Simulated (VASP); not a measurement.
# LaMg (Pm-3m) in VASP: further runs, part 3 of 3

VASP 6.6.1. Earlier steps stand in the parts before.

### 5 Single point, PBEsol

This run uses another cell than the first one, of 30.39 Å³/atom, 1.083 times its volume.

Contents of INCAR:

```
PREC = Accurate
ENCUT = 520
EDIFF = 1E-6
ISMEAR = 1
SIGMA = 0.15
LREAL = False
LASPH = True
NELM = 80
ALGO = Normal
ISIF = 2
LWAVE = False
LCHARG = False
GGA = PS
NBANDS = 14
```

Contents of KPOINTS:

```
regular mesh
0
Gamma
  6 6 6
```

Contents of POSCAR:

```
LaMg
1.0
    3.9316790969      0.0000000000      0.0000000000
    0.0000000000      3.9316790969      0.0000000000
    0.0000000000      0.0000000000      3.9316790969
La Mg
1 1
Direct
    0.5000000000      0.5000000000      0.5000000000
    0.0000000000      0.0000000000      0.0000000000
```

Potentials or basis: VASP PAW PBE potentials, release 64 (La, Mg).

The run is started by

```console
cat potpaw_PBE.64/La/POTCAR potpaw_PBE.64/Mg/POTCAR > POTCAR
mpirun -np 1 vasp_std > vasp.out
```

OUTCAR:

```text
PREC = Accurate
   ENCUT = 520
   EDIFF = 1E-6
   ISMEAR = 1
   LREAL = False
   LASPH = True
   NELM = 80
   ISIF = 2
   GGA = PS

 ion  position               nearest neighbor table
   1  0.500  0.500  0.500-   2 3.40   2 3.40   2 3.40   2 3.40   2 3.40   2 3.40   2 3.40   2 3.40

   2  0.000  0.000  0.000-   1 3.40   1 3.40   1 3.40   1 3.40   1 3.40   1 3.40   1 3.40   1 3.40

  LATTYP: Found a simple cubic cell.
 ALAT       =     3.9316790969

  Lattice vectors:

 A1 = (   3.9316790969,   0.0000000000,   0.0000000000)
 A2 = (   0.0000000000,   3.9316790969,   0.0000000000)
 A3 = (   0.0000000000,   0.0000000000,   3.9316790969)

Analysis of symmetry for initial positions (statically):
=====================================================================
 Subroutine PRICEL returns:
 Original cell was already a primitive cell.

 Routine SETGRP: Setting up the symmetry group for a
 simple cubic supercell.

 Subroutine GETGRP returns: Found 48 space group operations
 (whereof 48 operations were pure point group operations)
 out of a pool of 48 trial point group operations.

The static configuration has the point symmetry O_h .

Analysis of symmetry for dynamics (positions and initial velocities):
=====================================================================
 Subroutine PRICEL returns:
 Original cell was already a primitive cell.

 Routine SETGRP: Setting up the symmetry group for a
 simple cubic supercell.

 Subroutine GETGRP returns: Found 48 space group operations
 (whereof 48 operations were pure point group operations)
 out of a pool of 48 trial point group operations.

The dynamic configuration has the point symmetry O_h .

 Subroutine INISYM returns: Found 48 space group operations
 (whereof 48 operations are pure point group operations),
 and found     1 'primitive' translations

----------------------------------------------------------------------------------------

                                     Primitive cell

[... 115 lines left out ...]
   LRPA    =     F    only Hartree local field effects (RPA)
 non-spin polarized calculation
 Methfessel and Paxton  Order N= 1 SIGMA  =   0.15
  energy-cutoff  :      520.00
  volume of cell :       60.78
 maximum number of plane-waves:      1659
 NGX is ok and might be reduce to    30
   NGX = 15   NGY = 15   NGZ = 15

 number of electron      13.0000001 magnetization

 Free energy of the ion-electron system (eV)
  ---------------------------------------------------
  ext. energy  EPLUGINS =         0.00000000
  ---------------------------------------------------
  free energy    TOTEN  =        -7.23523177 eV

  energy without entropy =       -7.22964529  energy(sigma->0) =       -7.23336961

 E-fermi :   5.4943     XC(G=0):  -9.2074

 val. band max:        5.4716640714   @ k =   0.3333   0.3333   0.1667
 cond. band min:       5.5503481394   @ k =   0.3333   0.1667   0.1667
 fundamental gap:      0.0786840680
 Fermi energy:         5.4943317695

 k-point     1 :       0.0000    0.0000    0.0000
  band No.  band energies     occupation
      1     -27.3051      2.00000
      2     -10.7512      2.00000
      3     -10.7512      2.00000
      4     -10.7512      2.00000
      5       0.7210      2.00000
      6       4.9349      2.00000
      7       4.9349      2.00000
      8       7.2850     -0.00000
      9       7.2850     -0.00000
     10       7.2850     -0.00000
     11       7.3688     -0.00000
     12       7.3688     -0.00000
     13       7.3688     -0.00000
     14       7.5598     -0.00000
[... 309 lines left out ...]
      1     -27.1927      2.00000
      2     -11.1316      2.00000
      3     -11.1316      2.00000
      4     -11.1316      2.00000
      5       3.9717      2.00000
      6       3.9717      2.00000
      7       3.9717      2.00000
      8       5.8887     -0.00128
      9       7.3714     -0.00000
     10       7.3714     -0.00000
     11       7.3714     -0.00000
     12       7.5985     -0.00000
     13       7.5985     -0.00000
     14       7.5985     -0.00000

------------------------ aborting loop because EDIFF is reached ----------------------------------------

  FORCE on cell =-STRESS in cart. coord.  units (eV):
  Direction    XX          YY          ZZ          XY          YZ          ZX
  --------------------------------------------------------------------------------------
  -------------------------------------------------------------------------------------
  Total       -0.1226518     -0.1226518     -0.1226518     -0.0000000     -0.0000000     -0.0000000
  in kB       -3.2333322     -3.2333322     -3.2333322     -0.0000000     -0.0000000     -0.0000000
  external PRESSURE =      -3.2333322 kB  Pullay stress =       0.0000000 kB

 VOLUME and BASIS-vectors are now :
 -----------------------------------------------------------------------------
  energy-cutoff  :      520.00
  volume of cell :       60.78
      direct lattice vectors                 reciprocal lattice vectors
     3.931679097  0.000000000  0.000000000     0.254344257  0.000000000  0.000000000
     0.000000000  3.931679097  0.000000000     0.000000000  0.254344257  0.000000000
     0.000000000  0.000000000  3.931679097     0.000000000  0.000000000  0.254344257

 POSITION                                       TOTAL-FORCE (eV/Angst)
 -----------------------------------------------------------------------------------
      1.96584      1.96584      1.96584         0.000000      0.000000      0.000000
      0.00000      0.00000      0.00000         0.000000      0.000000      0.000000
 -----------------------------------------------------------------------------------
    total drift:                                0.000000      0.000000     -0.000000

  FREE ENERGIE OF THE ION-ELECTRON SYSTEM (eV)
  ---------------------------------------------------
  free  energy   TOTEN  =        -7.2352317678 eV

  energy  without entropy=       -7.2296452898  energy(sigma->0) =       -7.23336961
```

OSZICAR:

```text
N       E                     dE             d eps       ncg     rms          rms(c)
DAV:   1     0.117266907917E+03    0.11727E+03   -0.47319E+03   560   0.105E+03
DAV:   2     0.377702132773E+01   -0.11349E+03   -0.10667E+03   720   0.179E+02
DAV:   3    -0.650403936428E+01   -0.10281E+02   -0.99389E+01   748   0.879E+01
DAV:   4    -0.729307068321E+01   -0.78903E+00   -0.77087E+00  1054   0.157E+01
DAV:   5    -0.731085513035E+01   -0.17784E-01   -0.17739E-01   788   0.247E+00    0.204E+00
DAV:   6    -0.725876453565E+01    0.52091E-01   -0.69980E-02  1048   0.163E+00    0.125E+00
DAV:   7    -0.723624195817E+01    0.22523E-01   -0.35350E-02   956   0.833E-01    0.262E-01
DAV:   8    -0.723506393259E+01    0.11780E-02   -0.35399E-03  1034   0.504E-01    0.586E-02
DAV:   9    -0.723515624155E+01   -0.92309E-04   -0.32910E-04   814   0.116E-01    0.274E-02
DAV:  10    -0.723519851215E+01   -0.42271E-04   -0.14672E-04  1028   0.648E-02    0.238E-02
DAV:  11    -0.723519211532E+01    0.63968E-05   -0.67318E-06   940   0.188E-02    0.279E-02
DAV:  12    -0.723522767564E+01   -0.35560E-04   -0.63250E-04   750   0.159E-01    0.999E-03
DAV:  13    -0.723523190995E+01   -0.42343E-05   -0.31747E-05   838   0.530E-02    0.214E-03
DAV:  14    -0.723523176777E+01    0.14218E-06   -0.10869E-06   642   0.703E-03
   1 F= -.72352318E+01 E0= -.72333696E+01  d E =-.558648E-02
```

stdout:

```text
POSCAR found type information on POSCAR LaMg
 POSCAR found :  2 types and       2 ions
 scaLAPACK will be used
 -----------------------------------------------------------------------------
|                                                                             |
|                                                                             |
|     You enforced a specific xc type in the INCAR file but a different       |
|     I HOPE YOU KNOW WHAT YOU ARE DOING!                                     |
|                                                                             |
 -----------------------------------------------------------------------------

 LDA part: xc-table for (Slater+PW92), standard interpolation
 POSCAR, INCAR and KPOINTS ok, starting setup
 FFT: planning ... GRIDC
 FFT: planning ... GRID_SOFT
 FFT: planning ... GRID
 WAVECAR not read
 entering main loop
```

Run time: 17 s. Hardware: 1 thread of Intel Xeon Platinum 8488C (Sapphire Rapids), shared host; peak memory 0.19 GiB.

What came out:

```
Free energy : -7.2352 eV
Pressure    : -0.3 GPa
```

Caveat: the PAW data sets were made with another functional, which shifts forces and pressure a little; spin-orbit coupling is left out, which moves the levels of the heavy elements.

### 6 Single point, PBEsol

This run uses another cell than the first one, of 31.17 Å³/atom, 1.111 times its volume.

Contents of INCAR:

```
SYSTEM = LaMg
  PREC = Accurate
  ENCUT = 520
  EDIFF = 1E-6
  ISMEAR = 1
  SIGMA = 0.15
  LREAL = .FALSE.
  LASPH = .TRUE.
  NELM = 60
  ALGO = Normal
  ISIF = 2
  LWAVE = .FALSE.
  LCHARG = .TRUE.
  GGA = PS
  LELF = .TRUE.
  LVHAR = .TRUE.
  NBANDS = 14
```

Contents of KPOINTS:

```
Automatic mesh
0
G
  6 6 6
  0 0 0
```

Contents of POSCAR:

```
LaMg
1.0
    3.9650000000      0.0000000000      0.0000000000
    0.0000000000      3.9650000000      0.0000000000
    0.0000000000      0.0000000000      3.9650000000
La Mg
1 1
Direct
    0.5000000000      0.5000000000      0.5000000000
    0.0000000000      0.0000000000      0.0000000000
```

Potentials or basis: VASP PAW PBE potentials, release 64 (La, Mg).

The run is started by

```console
cat potpaw_PBE.64/La/POTCAR potpaw_PBE.64/Mg/POTCAR > POTCAR
mpirun -np 1 vasp_std > vasp.out
```

OUTCAR:

```text
SYSTEM = LaMg
   PREC = Accurate
   ENCUT = 520
   EDIFF = 1E-6
   ISMEAR = 1
   LREAL = .FALSE.
   LASPH = .TRUE.
   NELM = 60
   ISIF = 2
   GGA = PS

 ion  position               nearest neighbor table
   1  0.500  0.500  0.500-   2 3.43   2 3.43   2 3.43   2 3.43   2 3.43   2 3.43   2 3.43   2 3.43

   2  0.000  0.000  0.000-   1 3.43   1 3.43   1 3.43   1 3.43   1 3.43   1 3.43   1 3.43   1 3.43

  LATTYP: Found a simple cubic cell.
 ALAT       =     3.9650000000

  Lattice vectors:

 A1 = (   3.9650000000,   0.0000000000,   0.0000000000)
[... 521 lines left out ...]

  FORCE on cell =-STRESS in cart. coord.  units (eV):
  Direction    XX          YY          ZZ          XY          YZ          ZX
  --------------------------------------------------------------------------------------
  -------------------------------------------------------------------------------------
  Total       -0.4595539     -0.4595539     -0.4595539     -0.0000000      0.0000000     -0.0000000
  in kB      -11.8118383    -11.8118383    -11.8118383     -0.0000000      0.0000000     -0.0000000
  external PRESSURE =     -11.8118383 kB  Pullay stress =       0.0000000 kB

 VOLUME and BASIS-vectors are now :
 -----------------------------------------------------------------------------
  energy-cutoff  :      520.00
  volume of cell :       62.33
      direct lattice vectors                 reciprocal lattice vectors
     3.965000000  0.000000000  0.000000000     0.252206810  0.000000000  0.000000000
     0.000000000  3.965000000  0.000000000     0.000000000  0.252206810  0.000000000
     0.000000000  0.000000000  3.965000000     0.000000000  0.000000000  0.252206810

 POSITION                                       TOTAL-FORCE (eV/Angst)
 -----------------------------------------------------------------------------------
      1.98250      1.98250      1.98250         0.000000      0.000000      0.000000
      0.00000      0.00000      0.00000         0.000000      0.000000      0.000000
 -----------------------------------------------------------------------------------
    total drift:                                0.000000      0.000000     -0.000000

  FREE ENERGIE OF THE ION-ELECTRON SYSTEM (eV)
  ---------------------------------------------------
  free  energy   TOTEN  =        -7.2279154466 eV

  energy  without entropy=       -7.2232086743  energy(sigma->0) =       -7.22634652
```

stdout:

```text
POSCAR found type information on POSCAR LaMg
 POSCAR found :  2 types and       2 ions
 scaLAPACK will be used
 -----------------------------------------------------------------------------
|                                                                             |
|                                                                             |
|     You enforced a specific xc type in the INCAR file but a different       |
|     I HOPE YOU KNOW WHAT YOU ARE DOING!                                     |
|                                                                             |
 -----------------------------------------------------------------------------

 LDA part: xc-table for (Slater+PW92), standard interpolation
 POSCAR, INCAR and KPOINTS ok, starting setup
 FFT: planning ... GRIDC
 FFT: planning ... GRID_SOFT
 FFT: planning ... GRID
 WAVECAR not read
 entering main loop
```

Wall time 20 s (1 thread of Intel Xeon Platinum 8488C (Sapphire Rapids), shared host); peak memory 0.19 GiB.

What came out:

```yaml
Free_energy: -7.2279 eV
Pressure: -1.2 GPa
```

Caveat: the PAW data sets were made with another functional, which shifts forces and pressure a little; spin-orbit coupling is left out, which moves the levels of the heavy elements.

### 7 Summary

```tsv
cell	gap on the mesh (eV)	pressure (GPa)
a = 3.828 Å, 2 atoms	none	2.9
a = 3.863 Å, 2 atoms	none	1.7
a = 3.898 Å, 2 atoms	none	0.6
a = 3.932 Å, 2 atoms	none	-0.3
a = 3.965 Å, 2 atoms	none	-1.2
```

Alike in all rows: task single point; level PBEsol; potentials or basis VASP PAW PBE potentials, release 64 (La, Mg); no spin polarisation; k mesh 6 × 6 × 6; cutoff (eV) 520; smearing methfessel-paxton 0.15 eV.

Caveats: the PAW data sets were made with another functional, which shifts forces and pressure a little; spin-orbit coupling is left out, which moves the levels of the heavy elements.

Total energies depend on the potentials used, so only differences within one code and one set of settings carry meaning.
